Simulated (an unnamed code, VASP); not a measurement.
**MnS: VASP beside the unnamed code**

One calculation is typed for both programs; each brings its own data sets and cutoff. How far apart do they land? The start cell is built, not measured: As first built, before any earlier steps moved the atoms (in the runner's words): it takes the MnSe structure with some of its atoms replaced by other elements, volume scaled by an estimate. The cell is taken from a series of VASP runs on this material, whose earlier steps may have relaxed, scaled or displaced it; both programs get it as it stands.

Method: plane waves, with VASP 6.6.1 beside it; relaxation of cell and atoms at LDA, in the unnamed code.

## Step 1: The structure

It takes space group Fm-3m (No. 225, cubic). The conventional cell has a = 4.750 Å, b = 4.750 Å, c = 4.750 Å, α = 90.00°, β = 90.00°, γ = 90.00°. Mn has 6 S at 2.38 Å nearest. Nearest to S lie 6 Mn at 2.38 Å. As first built, before any earlier steps moved the atoms (in the runner's words): sites of the MnSe structure (space group 225) filled with other elements, volume scaled by an estimate. Farther neighbours and most contacts between anions are not listed.

## Step 2: unnamed code: relaxation of cell and atoms, LDA

The unnamed code runs on its default PAW (the set named soft_2) files.

The relaxed volume is the usual yardstick between codes: its relative difference is about their pressure difference at one cell divided by the bulk modulus.

The input, input.yaml:

```yaml
crystal:
  lattice:
    - [0.0, 2.3750075588, 2.3750075588]
    - [2.3750075588, 0.0, 2.3750075588]
    - [2.3750075588, 2.3750075588, 0.0]
  atoms:
    - { symbol: Mn, position: [0.5, 0.5, 0.5], spin: 4.0 }
    - { symbol: S, position: [0.0, 0.0, 0.0] }
hamiltonian:
  xc: lda
  pseudopotentials: { kind: paw }
magnetization:
  spin_polarized: true
kpoints:
  mp_grid: { grid: [7, 7, 7] }
scf:
  occupations: { method: gaussian, width: 0.05 }
relax:
  f_tol: 0.01
  max_steps: 60
  cell: { stress_tol: 0.05 }
output:
  forces: true
  stress: true
```

The run is started by

```console
$ dft run input.yaml --threads 4 --pin off --max-ram 9216MiB --backend cpu --events-out ev --progress --plain --runs-dir out
```

Numbers of over 12 decimals in the logs are rounded to 6 here.

Log:

```text
Engine: dft, x86_64-unknown-linux-gnu
Pseudopotentials: kind: paw
Pseudopotential: Mn, paw, valence charge 15, recommended cutoff 420 eV (normal), Mn.paw
Pseudopotential: S, paw, valence charge 6, recommended cutoff 420 eV (normal), S.paw
Functional definition: SPW92
  exchange = slater_x
  correlation = pw_c
Crystal: 2 atoms, lattice volume = 26.793 Å³
Basis set: ecut = 420 eV, 531 PW (Γ)
Bands: 17, of which v1, the nominal top of the filled ones, is band 11 counted from 1 (10 counted from 0)
Symmetry: 48 space group operations
Space group: Fm-3m (ITA 225), of the structure as read, at distance tolerance 3.0e-5 Å
Magnetic group: BNS 225.116 (UNI 1618), of the structure as read, at distance tolerance 3.0e-5 Å
k-points: 20 of 343
Non-local potential: Mn, projectors of the file, l = 0: 3, l = 1: 2, l = 2: 3, l = 3: 1
Non-local potential: S, projectors of the file, l = 0: 2, l = 1: 2, l = 2: 2
PAW form: soft (Blöchl's): semilocal exchange-correlation on the pseudo side does not see the compensation charge
PAW frozen core: Mn, regenerated for the run's functional, and the local potential with it (the file was generated under x = pbe(κ = 0.804, μ = 0.219515), c = pbe(β = 0.066725))
PAW frozen core: S, regenerated for the run's functional, and the local potential with it (the file was generated under x = pbe(κ = 0.804, μ = 0.219515), c = pbe(β = 0.066725))
PAW one-centre angular grid: Mn, 590 points (default); XC on 64 Gauss nodes
PAW one-centre angular grid: S, 110 points (default); XC on 64 Gauss nodes
Initial density: superposition of atomic densities (chi_scale 0.1, normalization cell, long waves kept (reshape's long-wave potential 0.00 eV rms))
Starting moments: Σ|m| = 4 μB on 1 of 2 sites
Initial wavefunctions: pseudopotential atomic-orbital guess
Functional: x = slater, c = lda
SCF iter   1: F=—  HF=-4710.329749 eV  |F-HF|=—  |Δ(HF+E_count)|=         —  Δρ=4.18e-2 (↑4.18e-2 ↓2.58e-2)  dr2=1.11e0  dr2_m=2.67e-2  M=3.914 μB ∫|m|=3.916 μB  β_m=0.30  ethr=3.10e-3  ⟨swp⟩=4.7  Hψ=3197  notcnv=0
Mixer restart at iter 1: flushing history
preconditioner: auto → none  [metal: Δε(μ)=0.063 eV  Ē_g=10.768 eV  σ=0.050 eV  W_gap=0.49  n_scr=8 (ndim 8)  ℏωp=25.9 eV  f_vac=0.000  D(μ)=1.37/eV (n_scr^D=14)  sad-step TF]
SCF iter   2: F=—  HF=-4710.858534 eV  |F-HF|=—  |Δ(HF+E_count)|=   5.29e-1  Δρ=2.07e-2 (↑1.81e-2 ↓2.07e-2)  dr2=4.28e-1  dr2_m=6.15e-3  M=3.853 μB ∫|m|=3.856 μB  β_m=0.46  ethr=3.10e-3  ⟨swp⟩=2.3  Hψ=1256  notcnv=0  defer=62
SCF iter   3: F=—  HF=-4711.358984 eV  |F-HF|=—  |Δ(HF+E_count)|=   5.00e-1  Δρ=1.47e-2 (↑1.47e-2 ↓1.25e-2)  dr2=1.95e-2  dr2_m=3.80e-2  M=3.704 μB ∫|m|=3.709 μB  β_m=0.73  ethr=2.04e-3  ⟨swp⟩=2.9  Hψ=1193  notcnv=0  defer=62
SCF iter   4: F=—  HF=-4711.475222 eV  |F-HF|=—  |Δ(HF+E_count)|=         —  Δρ=1.94e-2 (↑1.94e-2 ↓1.77e-2)  dr2=8.89e-3  dr2_m=8.25e-2  M=3.414 μB ∫|m|=3.421 μB  β_m=0.73  ethr=9.30e-5  ⟨swp⟩=2.4  Hψ=1339  notcnv=0  defer=59
Mixer restart at iter 4: flushing history
SCF iter   5: F=—  HF=-4711.472477 eV  |F-HF|=—  |Δ(HF+E_count)|=   2.74e-3  Δρ=6.13e-3 (↑4.63e-3 ↓6.13e-3)  dr2=1.35e-3  dr2_m=6.92e-3  M=3.414 μB ∫|m|=3.421 μB  β_m=0.85  ethr=4.23e-5  ⟨swp⟩=2.5  Hψ=1220  notcnv=0  defer=59
SCF iter   6: F=—  HF=-4711.474672 eV  |F-HF|=—  |Δ(HF+E_count)|=   2.20e-3  Δρ=4.04e-3 (↑4.04e-3 ↓1.12e-3)  dr2=3.43e-3  dr2_m=9.44e-4  M=3.408 μB ∫|m|=3.415 μB  β_m=0.70  ethr=6.44e-6  ⟨swp⟩=2.0  Hψ=1308  notcnv=0  defer=59
SCF iter   7: F=—  HF=-4711.473113 eV  |F-HF|=—  |Δ(HF+E_count)|=   1.56e-3  Δρ=1.32e-3 (↑1.32e-3 ↓9.68e-4)  dr2=1.35e-3  dr2_m=1.52e-5  M=3.413 μB ∫|m|=3.419 μB  β_m=0.49  ethr=6.44e-6  ⟨swp⟩=2.0  Hψ=1352  notcnv=0  defer=59
SCF iter   8: F=—  HF=-4711.472884 eV  |F-HF|=—  |Δ(HF+E_count)|=   2.28e-4  Δρ=2.23e-4 (↑2.23e-4 ↓1.88e-4)  dr2=2.78e-5  dr2_m=3.26e-6  M=3.412 μB ∫|m|=3.418 μB  β_m=0.74  ethr=6.44e-6  ⟨swp⟩=1.9  Hψ=888  notcnv=0  defer=59
SCF iter   9: F=—  HF=-4711.472890 eV  |F-HF|=—  |Δ(HF+E_count)|=   5.53e-6  Δρ=8.74e-5 (↑2.89e-5 ↓8.74e-5)  dr2=1.08e-6  dr2_m=8.20e-7  M=3.412 μB ∫|m|=3.418 μB  β_m=0.87  ethr=1.32e-7  ⟨swp⟩=2.0  Hψ=865  notcnv=0  defer=59
SCF iter  10: F=—  HF=-4711.472890 eV  |F-HF|=—  |Δ(HF+E_count)|=   3.25e-7  Δρ=3.26e-6 (↑3.26e-6 ↓1.25e-6)  dr2=2.00e-9  dr2_m=1.11e-9  M=3.412 μB ∫|m|=3.418 μB  β_m=0.94  ethr=5.13e-9  ⟨swp⟩=1.9  Hψ=885  notcnv=0  defer=59
SCF iter  11: F=-4711.472890 eV  HF=-4711.472890 eV  |F-HF|=1.30e-9  |Δ(HF+E_count)|=  2.76e-10  Δρ=1.33e-6 (↑9.46e-7 ↓1.33e-6)  dr2=1.48e-9  dr2_m=2.09e-11  M=3.412 μB ∫|m|=3.418 μB  ethr=9.52e-12  ⟨swp⟩=1.4  Hψ=1925  notcnv=0
SCF 1 converged in 11 iterations: F = -4711.472890 eV  dr2 = 1.48e-9
  greatest PAW one-centre occupation: 1.003 electrons in one spin orbital (limit 2), on the Mn atom at site 0 (counted from 0), in its partial waves of l = 1
relax step   1: F+E_penalty+E_count = -4711.47289003 eV  Δ(F+E_penalty+E_count) = +0.000e0 eV  max|allowed force component| = 7.212e-29 eV/Å  Δτ_max = 0.0000 Å  P = +2.479 GPa  Ω = 26.793 Å³  (11 SCF iters, dr2 threshold 1.00e-7 eV, accepted)
[...]
relax step   2: F+E_penalty+E_count = -4711.47571857 eV  Δ(F+E_penalty+E_count) = -2.829e-3 eV  max|allowed force component| = 3.642e-29 eV/Å  Δτ_max = 0.0000 Å  P = +0.934 GPa  Ω = 27.065 Å³  energy of the carried Pulay correction = -6.382e-5 eV  (7 SCF iters, dr2 threshold 2.00e-7 eV, accepted)
[...]
relax step   3: F+E_penalty+E_count = -4711.47616416 eV  Δ(F+E_penalty+E_count) = -4.456e-4 eV  max|allowed force component| = 1.735e-29 eV/Å  Δτ_max = 0.0000 Å  P = +0.005 GPa  Ω = 27.232 Å³  energy of the carried Pulay correction = -1.027e-4 eV  (7 SCF iters, dr2 threshold 2.00e-7 eV, accepted)
[...]
relax step   4: F+E_penalty+E_count = -4711.47627179 eV  Δ(F+E_penalty+E_count) = -1.076e-4 eV  max|allowed force component| = 3.017e-29 eV/Å  Δτ_max = 0.0000 Å  P = +0.009 GPa  Ω = 27.232 Å³  stress off target by 9.48e-3 GPa  SCF on the basis re-selected at this cell (its energy is not comparable with the rows above)  (8 SCF iters)
basis re-selected at this cell: Δ(F+E_penalty+E_count) = -1.076e-4 eV, ΔP = +0.004 GPa vs the last step (what re-selecting the basis moved, of the pressure what is left beyond the Pulay correction that the steps carried, after the strain that the cell walked since its last selection, with what the two solves' SCF thresholds leave and, on support functions, any second-order correction that the steps lacked; it is no m [...]
SCF converged after 8 iterations
Magnetization: 3.4140 μB (12.2070 up, 8.7930 down)
Absolute magnetization: 3.4215 μB (∫|ρ↑−ρ↓|, with the PAW one-centre terms)
Spin contamination: 0.0382 ħ² per cell (⟨S²⟩ above its minimum at these occupations)
Per-site moments (μB) at R_I (Å): [(3.058657, 0.985004), (0.069767, 0.985004)]
Free energy (F): -4711.476272 eV
Harris-Foulkes:  -4711.476272 eV  (|F-HF|=9.09e-13)
Internal energy: -4711.474133 eV  (E = F + TS)
E sigma→0 (E₀):  -4711.475202 eV
Entropy (-TS):   -0.002139 eV (-1.069 meV/atom)
Fermi energy:    14.164964 eV
--- Per-component energies (eV) ---
  E_band       = -218.162282
  E_kinetic    = 416.632185
  E_local      = -2198.077184  (includes V_loc(G=0)·N_el)
  E_nonlocal   = 281.211207
  E_hartree    = 913.587652
  E_xc         = -210.285968
  E_vxc        = -234.535089  (∫ρ·V_xc dr)
  E_paw        = -1815.333564  (= ΣΔE_a)
  E_vpaw       = -310.568737  (= ΣTr[D̂ρ^β])
  E_aug_tail   = -0.000010  (compensation charges beyond the density's cutoff)
  E_ewald      = -2099.745600
  E_core_change = 0.537151  (= ΣΔE_core)
  E_smearing   = -0.002139  (= −TS)
  E_closure    = -0.000000  (closes the sum)
  Σ components = -4711.476272   (vs F -4711.476272, Δ=0.00e0)
--- Forces (eV/Å), atoms counted from 1 ---
  atom   1  Mn     0.00000000    -0.00000000     0.00000000
  atom   2  S     -0.00000000    -0.00000000     0.00000000
  max |Σ_I F_I| component: 5.75e-29 eV/Å
--- Stress (GPa, compression-positive) ---
        0.009475       0.000000       0.000000
        0.000000       0.009475       0.000000
        0.000000       0.000000       0.009475
  P = ⅓ Tr σ = 0.0095 GPa (0.095 kbar)
--- Relaxed structure (3 steps of the walk, 3 accepted, 1 SCFs on fresh bases) ---
  F+E_penalty+E_count = -4711.47627179 eV   max|allowed force component| = 3.017e-29 eV/Å   (the final SCF, on the basis selected at the relaxed cell)
  cell:  # Å, volume = 27.2316 Å³
    - [0, 2.387889, 2.387889]
    - [2.387889, 0, 2.387889]
    - [2.387889, 2.387889, 0]
  atoms:
    - { symbol: Mn, position: [0.5, 0.5, 0.5] }
    - { symbol: S, position: [0, 0, 0] }
```

The job ended after 2.2 s (4 threads of Intel Xeon 6975P-C (Granite Rapids), shared host; peak memory 0.36 GiB; 4.1 s of CPU time).

## Step 3: VASP: relaxation of cell and atoms, LDA

The same cell, functional (in two slightly different forms), mesh and smearing now go to VASP, with its own data sets and cutoff.

Lines of VASP's logs that name or quote its potential files are left out.

The input, INCAR:

```
SYSTEM = MnS
PREC = Accurate
ENCUT = 400
EDIFF = 1E-06
NELM = 100
ISMEAR = 0
SIGMA = 0.05
LREAL = .FALSE.
ALGO = Normal
GGA = CA
NBANDS = 16
ISPIN = 2
MAGMOM = 4 0
LMAXMIX = 4
LORBIT = 11
LWAVE = .FALSE.
LCHARG = .FALSE.
IBRION = 2
NSW = 60
ISIF = 3
EDIFFG = -0.01
```

The input, POSCAR:

```
MnS
1.0
    0.0000000000      2.3750075588      2.3750075588
    2.3750075588      0.0000000000      2.3750075588
    2.3750075588      2.3750075588      0.0000000000
Mn S
1 1
Direct
    0.5000000000      0.5000000000      0.5000000000
    0.0000000000      0.0000000000      0.0000000000
```

The input, KPOINTS:

```
Automatic mesh
0
Gamma
7 7 7
0 0 0
```

PAW data sets: Mn_pv and S (LDA family, release 64).

The run is started by

```console
$ mpirun -np 1 vasp_std
```

Log:

```text
[banner, memory and clock lines left out]
running    1 mpi-ranks, on    1 nodes
 distrk:  each k-point on    1 cores,    1 groups
 distr:  one band on    1 cores,    1 groups

 POSCAR found type information on POSCAR MnS
 POSCAR found :  2 types and       2 ions
 LDA part: xc-table for (Slater(with rela. corr.)+CA(PZ))
 , standard interpolation
 POSCAR, INCAR and KPOINTS ok, starting setup
 FFT: planning ... GRIDC
 FFT: planning ... GRID_SOFT
 FFT: planning ... GRID
 WAVECAR not read
 entering main loop
       N       E                     dE             d eps       ncg     rms          rms(c)
DAV:   1     0.120821058087E+03    0.12082E+03   -0.94284E+03  1304   0.110E+03
DAV:   2    -0.119903513262E+02   -0.13281E+03   -0.12678E+03  1464   0.307E+02
DAV:   3    -0.164680059777E+02   -0.44777E+01   -0.44545E+01  1400   0.619E+01
DAV:   4    -0.165123437465E+02   -0.44338E-01   -0.44324E-01  1688   0.641E+00
DAV:   5    -0.165131349414E+02   -0.79119E-03   -0.79116E-03  1440   0.822E-01    0.159E+01
DAV:   6    -0.158448686657E+02    0.66827E+00   -0.84152E+00  1328   0.409E+01    0.110E+01
DAV:   7    -0.153995962720E+02    0.44527E+00   -0.20623E+00  1288   0.231E+01    0.618E+00
DAV:   8    -0.153817004905E+02    0.17896E-01   -0.67149E-02  1408   0.254E+00    0.338E+00
DAV:   9    -0.153794153857E+02    0.22851E-02   -0.99561E-03  1632   0.112E+00    0.571E-01
DAV:  10    -0.153790780417E+02    0.33734E-03   -0.34896E-03  1384   0.741E-01    0.204E-01
DAV:  11    -0.153791733146E+02   -0.95273E-04   -0.13316E-04  1648   0.119E-01    0.111E-01
DAV:  12    -0.153791834689E+02   -0.10154E-04   -0.42228E-05  1616   0.716E-02    0.445E-02
DAV:  13    -0.153791860408E+02   -0.25719E-05   -0.65599E-06  1392   0.267E-02    0.236E-02
DAV:  14    -0.153791871218E+02   -0.10810E-05   -0.11058E-06   864   0.137E-02    0.564E-03
DAV:  15    -0.153791872263E+02   -0.10455E-06   -0.37304E-07   712   0.539E-03
   1 F= -.15379187E+02 E0= -.15377960E+02  d E =-.153792E+02  mag=     3.2827
 curvature:   0.00 expect dE= 0.000E+00 dE for cont linesearch  0.000E+00
 trial: gam= 0.00000 g(F)=  0.239E-59 g(S)=  0.265E-04 ort = 0.000E+00 (trialstep = 0.100E+01)
 search vector abs. value=  0.265E-04
 reached required accuracy - stopping structural energy minimisation
```

Hardware: 1 MPI rank of Intel Xeon 6975P-C (Granite Rapids), shared host.

(Continued in part 2 of 2.)

[Lines on the potential files, build, host, timing and source positions are cut from VASP's logs without a mark.]

[Logs are printed without paths, hosts, clocks, repeated set-up lines and the standing remarks that a program may print on its own settings, such as how far it seeks lower states.]

[Hosts, paths, dates, database ids (printed as entryN), source tags and the programs' standing remarks are cut or masked in the printed files.]
